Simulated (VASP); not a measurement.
# SrTe (Fm-3m) in VASP: single point with r2SCAN

Aim: the single point of SrTe with r2SCAN.

Program: VASP 6.6.1. These are calculated values, not measurements. Logs are shortened: lines on timing, memory, paths and dates and some standing lists are left out, and cuts for length are marked.

### 1 The structure

Symmetry: Fm-3m, No. 225, cubic system. Conventional cell: a = 6.707 Å, b = 6.707 Å, c = 6.707 Å, α = 90.00°, β = 90.00°, γ = 90.00°. Sr (site symmetry m-3m) is surrounded by 6 Te at 3.35 Å. Te (site symmetry m-3m) is surrounded by 6 Sr at 3.35 Å.

The cell comes from a database or a generator and needn't be the stable form of this composition.

### 2 Single point, r2SCAN

File POSCAR:

```
SrTe
1.0
    0.0000000000      3.3534234397      3.3534234397
    3.3534234397      0.0000000000      3.3534234397
    3.3534234397      3.3534234397      0.0000000000
Sr Te
1 1
Direct
    0.0000000000      0.0000000000      0.0000000000
    0.5000000000      0.5000000000      0.5000000000
```

File INCAR.step1:

```
PREC = Accurate ; ENCUT = 520
ISMEAR = -1 ; SIGMA = 0.01
LREAL = F ; LASPH = T
NELM = 60 ; NBANDS = 15
GGA = PE ; ALGO = Normal
EDIFF = 1E-4 ; LWAVE = T
LCHARG = F
```

File INCAR.step2:

```
PREC = Accurate ; ENCUT = 520
EDIFF = 1E-7 ; ISMEAR = -1
SIGMA = 0.01 ; LREAL = F
LASPH = T ; NELM = 60
ALGO = Normal ; ISIF = 2
LWAVE = F ; LCHARG = T
METAGGA = R2SCAN ; LMIXTAU = T
LELF = T ; LVHAR = T
NBANDS = 15 ; ISTART = 1
```

File KPOINTS:

```
Automatic mesh
0
Gamma
  7 7 7
```

Potentials or basis: VASP PAW PBE potentials, release 64 (Sr_sv, Te).

Command:

```
cat potpaw_PBE.64/Sr_sv/POTCAR potpaw_PBE.64/Te/POTCAR > POTCAR
cp INCAR.step1 INCAR
mpirun -np 1 vasp_std > vasp.out
cp INCAR.step2 INCAR
mpirun -np 1 vasp_std > vasp.out
```

OUTCAR:

```text
PREC = Accurate
   ENCUT = 520
   EDIFF = 1E-7
   ISMEAR = -1
   LREAL = F
   LASPH = T
   NELM = 60
   ISIF = 2
   METAGGA = R2SCAN
   ISTART = 1

 ion  position               nearest neighbor table
   1  0.000  0.000  0.000-   2 3.35   2 3.35   2 3.35   2 3.35   2 3.35   2 3.35
   2  0.500  0.500  0.500-   1 3.35   1 3.35   1 3.35   1 3.35   1 3.35   1 3.35

  LATTYP: Found a face centered cubic cell.
 ALAT       =     6.7068468794

  Lattice vectors:

 A1 = (   0.0000000000,   3.3534234397,   3.3534234397)
 A2 = (   3.3534234397,   0.0000000000,   3.3534234397)
 A3 = (   3.3534234397,   3.3534234397,   0.0000000000)

Analysis of symmetry for initial positions (statically):
=====================================================================
 Subroutine PRICEL returns:
 Original cell was already a primitive cell.

 Routine SETGRP: Setting up the symmetry group for a
 face centered cubic supercell.

 Subroutine GETGRP returns: Found 48 space group operations
 (whereof 48 operations were pure point group operations)
 out of a pool of 48 trial point group operations.

The static configuration has the point symmetry O_h .

Analysis of symmetry for dynamics (positions and initial velocities):
=====================================================================
 Subroutine PRICEL returns:
 Original cell was already a primitive cell.

 Routine SETGRP: Setting up the symmetry group for a
 face centered cubic supercell.

 Subroutine GETGRP returns: Found 48 space group operations
 (whereof 48 operations were pure point group operations)
 out of a pool of 48 trial point group operations.

The dynamic configuration has the point symmetry O_h .

 Subroutine INISYM returns: Found 48 space group operations
 (whereof 48 operations are pure point group operations),
 and found     1 'primitive' translations

----------------------------------------------------------------------------------------

                                     Primitive cell

  volume of cell :      75.4215

  direct lattice vectors                    reciprocal lattice vectors
     0.000000000  3.353423440  3.353423440    -0.149101361  0.149101361  0.149101361
     3.353423440  0.000000000  3.353423440     0.149101361 -0.149101361  0.149101361
     3.353423440  3.353423440  0.000000000     0.149101361  0.149101361 -0.149101361

  length of vectors
     4.742456909  4.742456909  4.742456909     0.258251133  0.258251133  0.258251133

  position of ions in fractional coordinates (direct lattice)
     0.000000000  0.000000000  0.000000000
     0.500000000  0.500000000  0.500000000

  ion indices of the primitive-cell ions
   primitive index   ion index
                 1           1
                 2           2

----------------------------------------------------------------------------------------

 KPOINTS: Automatic mesh

Automatic generation of k-mesh.
 Grid dimensions read from file:
 generate k-points for:    7    7    7

 Generating k-lattice:

  Cartesian coordinates                     Fractional coordinates (reciprocal lattice)
    -0.021300194  0.021300194  0.021300194     0.142857143  0.000000000  0.000000000
     0.021300194 -0.021300194  0.021300194     0.000000000  0.142857143  0.000000000
     0.021300194  0.021300194 -0.021300194     0.000000000  0.000000000  0.142857143

  Length of vectors
     0.036893019  0.036893019  0.036893019

  Shift w.r.t. Gamma in fractional coordinates (k-lattice)
     0.000000000  0.000000000  0.000000000

 Subroutine IBZKPT returns following result:
 ===========================================

 Found     20 irreducible k-points:

 Following reciprocal coordinates:
            Coordinates               Weight
  0.000000  0.000000  0.000000      1.000000
  0.142857  0.000000  0.000000      8.000000
  0.285714  0.000000  0.000000      8.000000
  0.428571  0.000000  0.000000      8.000000
  0.142857  0.142857  0.000000      6.000000
  0.285714  0.142857  0.000000     24.000000
[... 12 lines left out ...]
 -0.428571  0.428571  0.142857     24.000000
 -0.285714  0.428571  0.142857     24.000000
   k-points           NKPTS =     20   k-points in BZ     NKDIM =     20   number of bands    NBANDS=     15
   number of dos      NEDOS =    301   number of ions     NIONS =      2
   total plane-waves  NPLWV =  46656
   dimension x,y,z NGX =    36 NGY =   36 NGZ =   36
   dimension x,y,z NGXF=    72 NGYF=   72 NGZF=   72
   ions per type =               1   1
   NGX,Y,Z   is equivalent  to a cutoff of  12.62, 12.62, 12.62 a.u.
   NGXF,Y,Z  is equivalent  to a cutoff of  25.24, 25.24, 25.24 a.u.
 SYSTEM =  unknown system
   PREC   = accura    normal or accurate (medium, high low for compatibility)
   ISTART =      1    job   : 0-new  1-cont  2-samecut
   ICHARG =      0    charge: 1-file 2-atom 10-const
   ISPIN  =      1    spin polarized calculation?
   LNONCOLLINEAR =      F non collinear calculations
   LSORBIT =      F    spin-orbit coupling
   LASPH  =      T    aspherical Exc in radial PAW
   ENCUT  =  520.0 eV  38.22 Ry    6.18 a.u.   8.82  8.82  8.82*2*pi/ulx,y,z
   NELM   =     60;   NELMIN=  2; NELMDL=  0     # of ELM steps
   EDIFF  = 0.1E-06   stopping-criterion for ELM
   LREAL  =      F    real-space projection
   EDIFFG = 0.1E-05   stopping-criterion for IOM
   NSW    =      0    number of steps for IOM
   IBRION =     -1    ionic relax: 0-MD 1-quasi-New 2-CG
   NFREE  =      0    steps in history (QN), initial steepest desc. (CG)
   ISIF   =      2    stress and relaxation
   ISYM   =      2    0-nonsym 1-usesym 2-fastsym
   POTIM  = 0.5000    time-step for ionic-motion
   TEBEG  =    0.0;   TEEND  =   0.0 temperature during run
   PSTRESS=    0.0 pullay stress
   NELECT =      16.0000    total number of electrons
   NUPDOWN=      -1.0000    fix difference up-down
   EMIN   =  10.00;   EMAX   =-10.00  energy-range for DOS
   EFERMI =   0.00;   METHOD = LEGACY
   ISMEAR =    -1;   SIGMA  =   0.01  broadening in eV -4-tet -1-fermi 0-gaus
   EFERMI_NEDOS =   21; number of points for ismear=-14 and -15
   IALGO  =     38    algorithm
   IMIX   =      4    mixing-type and parameters
     AMIX     =   0.40;   BMIX     =  1.00
     AMIX_MAG =   1.60;   BMIX_MAG =  1.00
  volume/ion in A,a.u.               =      37.71       254.48
  Fermi-wavevector in a.u.,A,eV,Ry     =   0.976375  1.845080 12.970532  0.953307
  Thomas-Fermi vector in A             =   2.106988
   LORBIT       =      0    0 simple, 1 ext, 2 COOP (PROOUT), +10 PAW based schemes
   METAGGA = R2SCAN    functional components
   LHFCALC =     F    Hartree Fock is set to
   AEXX    =    0.0000 exact exchange contribution
   IVDW    =     0    specifies the selected vdW correction
   LEPSILON=     F    determine dielectric tensor
   LRPA    =     F    only Hartree local field effects (RPA)
 non-spin polarized calculation
  energy-cutoff  :      520.00
  volume of cell :       75.42
 maximum number of plane-waves:      2085
   NGX = 17   NGY = 17   NGZ = 17

 number of electron      16.0000000 magnetization

 Free energy of the ion-electron system (eV)
  ---------------------------------------------------
  ext. energy  EPLUGINS =         0.00000000
  ---------------------------------------------------
  free energy    TOTEN  =       -44.59714489 eV

  energy without entropy =      -44.59714489  energy(sigma->0) =      -44.59714489

 E-fermi :   2.7240     XC(G=0):  -8.8025

 val. band max:        2.4835553631   @ k =   0.0000   0.0000   0.0000
 cond. band min:       4.6831236141   @ k =   0.4286   0.4286   0.0000
 fundamental gap:      2.1995682510
 Fermi energy:         2.7239892300

 k-point     1 :       0.0000    0.0000    0.0000
  band No.  band energies     occupation
      1     -33.4635      2.00000
      2     -14.8264      2.00000
      3     -14.8264      2.00000
      4     -14.8264      2.00000
      5      -7.7218      2.00000
      6       2.4836      2.00000
      7       2.4836      2.00000
      8       2.4836      2.00000
      9       5.9997      0.00000
     10       6.2248      0.00000
     11       6.2248      0.00000
     12       6.2248      0.00000
     13       6.8984      0.00000
     14       6.8984      0.00000
     15      10.6064      0.00000

 k-point     2 :       0.1429    0.0000    0.0000
  band No.  band energies     occupation
      1     -33.4627      2.00000
      2     -14.8488      2.00000
      3     -14.8272      2.00000
      4     -14.8272      2.00000
      5      -7.6134      2.00000
      6       1.7201      2.00000
      7       2.2197      2.00000
      8       2.2197      2.00000
      9       6.1481      0.00000
     10       6.4966      0.00000
     11       6.4966      0.00000
     12       7.0090      0.00000
     13       7.4214      0.00000
     14       7.4214      0.00000
     15      11.2534      0.00000

 k-point     3 :       0.2857    0.0000    0.0000
  band No.  band energies     occupation
      1     -33.4611      2.00000
      2     -14.8981      2.00000
      3     -14.8292      2.00000
      4     -14.8292      2.00000
      5      -7.3549      2.00000
      6       0.5551      2.00000
      7       1.7560      2.00000
      8       1.7560      2.00000
      9       6.2821      0.00000
     10       7.1825      0.00000
     11       7.1825      0.00000
     12       8.5108      0.00000
     13       8.6856      0.00000
     14       8.6856      0.00000
     15      11.2277      0.00000
[... 271 lines left out ...]
 k-point    19 :      -0.4286    0.4286    0.1429
  band No.  band energies     occupation
      1     -33.4584      2.00000
      2     -14.8972      2.00000
      3     -14.8644      2.00000
      4     -14.8569      2.00000
      5      -7.2082      2.00000
      6       0.5441      2.00000
      7       1.3468      2.00000
      8       1.3692      2.00000
      9       5.5668      0.00000
     10       7.5142      0.00000
     11       8.2896      0.00000
     12       8.7195      0.00000
     13       9.0915      0.00000
     14       9.1381      0.00000
     15      11.3878      0.00000

 k-point    20 :      -0.2857    0.4286    0.1429
  band No.  band energies     occupation
      1     -33.4583      2.00000
      2     -14.8867      2.00000
      3     -14.8833      2.00000
      4     -14.8538      2.00000
      5      -7.1646      2.00000
      6       0.7163      2.00000
      7       0.8463      2.00000
      8       1.3049      2.00000
      9       6.4224      0.00000
     10       7.4045      0.00000
     11       7.7736      0.00000
     12       8.8016      0.00000
     13       9.0213      0.00000
     14      10.1768      0.00000
     15      11.5407      0.00000

------------------------ aborting loop because EDIFF is reached ----------------------------------------

  FORCE on cell =-STRESS in cart. coord.  units (eV):
  Direction    XX          YY          ZZ          XY          YZ          ZX
  --------------------------------------------------------------------------------------
  -------------------------------------------------------------------------------------
  Total        0.0369442      0.0369442      0.0369442      0.0000000      0.0000000      0.0000000
  in kB        0.7848044      0.7848044      0.7848044      0.0000000      0.0000000      0.0000000
  external PRESSURE =       0.7848044 kB  Pullay stress =       0.0000000 kB

 VOLUME and BASIS-vectors are now :
 -----------------------------------------------------------------------------
  energy-cutoff  :      520.00
  volume of cell :       75.42
      direct lattice vectors                 reciprocal lattice vectors
     0.000000000  3.353423440  3.353423440    -0.149101361  0.149101361  0.149101361
     3.353423440  0.000000000  3.353423440     0.149101361 -0.149101361  0.149101361
     3.353423440  3.353423440  0.000000000     0.149101361  0.149101361 -0.149101361

 POSITION                                       TOTAL-FORCE (eV/Angst)
 -----------------------------------------------------------------------------------
      0.00000      0.00000      0.00000        -0.000000      0.000000     -0.000000
      3.35342      3.35342      3.35342         0.000000      0.000000      0.000000
 -----------------------------------------------------------------------------------
    total drift:                                0.000000      0.000000      0.000000

  FREE ENERGIE OF THE ION-ELECTRON SYSTEM (eV)
  ---------------------------------------------------
  free  energy   TOTEN  =       -44.5971448879 eV

  energy  without entropy=      -44.5971448879  energy(sigma->0) =      -44.59714489
```

It took 94 s on 1 thread of Intel Xeon Platinum 8259CL at 2.50GHz (Skylake/Cascade Lake), shared host; peak memory 0.22 GiB.

Results:

- Free energy: -44.5971 eV
- Pressure: 0.1 GPa
- Band gap on the k mesh: 2.20 eV, indirect (least direct gap 2.92 eV)

Caveat: the PAW data sets were made with another functional, which shifts forces and pressure a little; spin-orbit coupling is left out, which moves the levels of the heavy elements; an odd mesh through Γ misses points on the zone boundary, where band edges often lie.
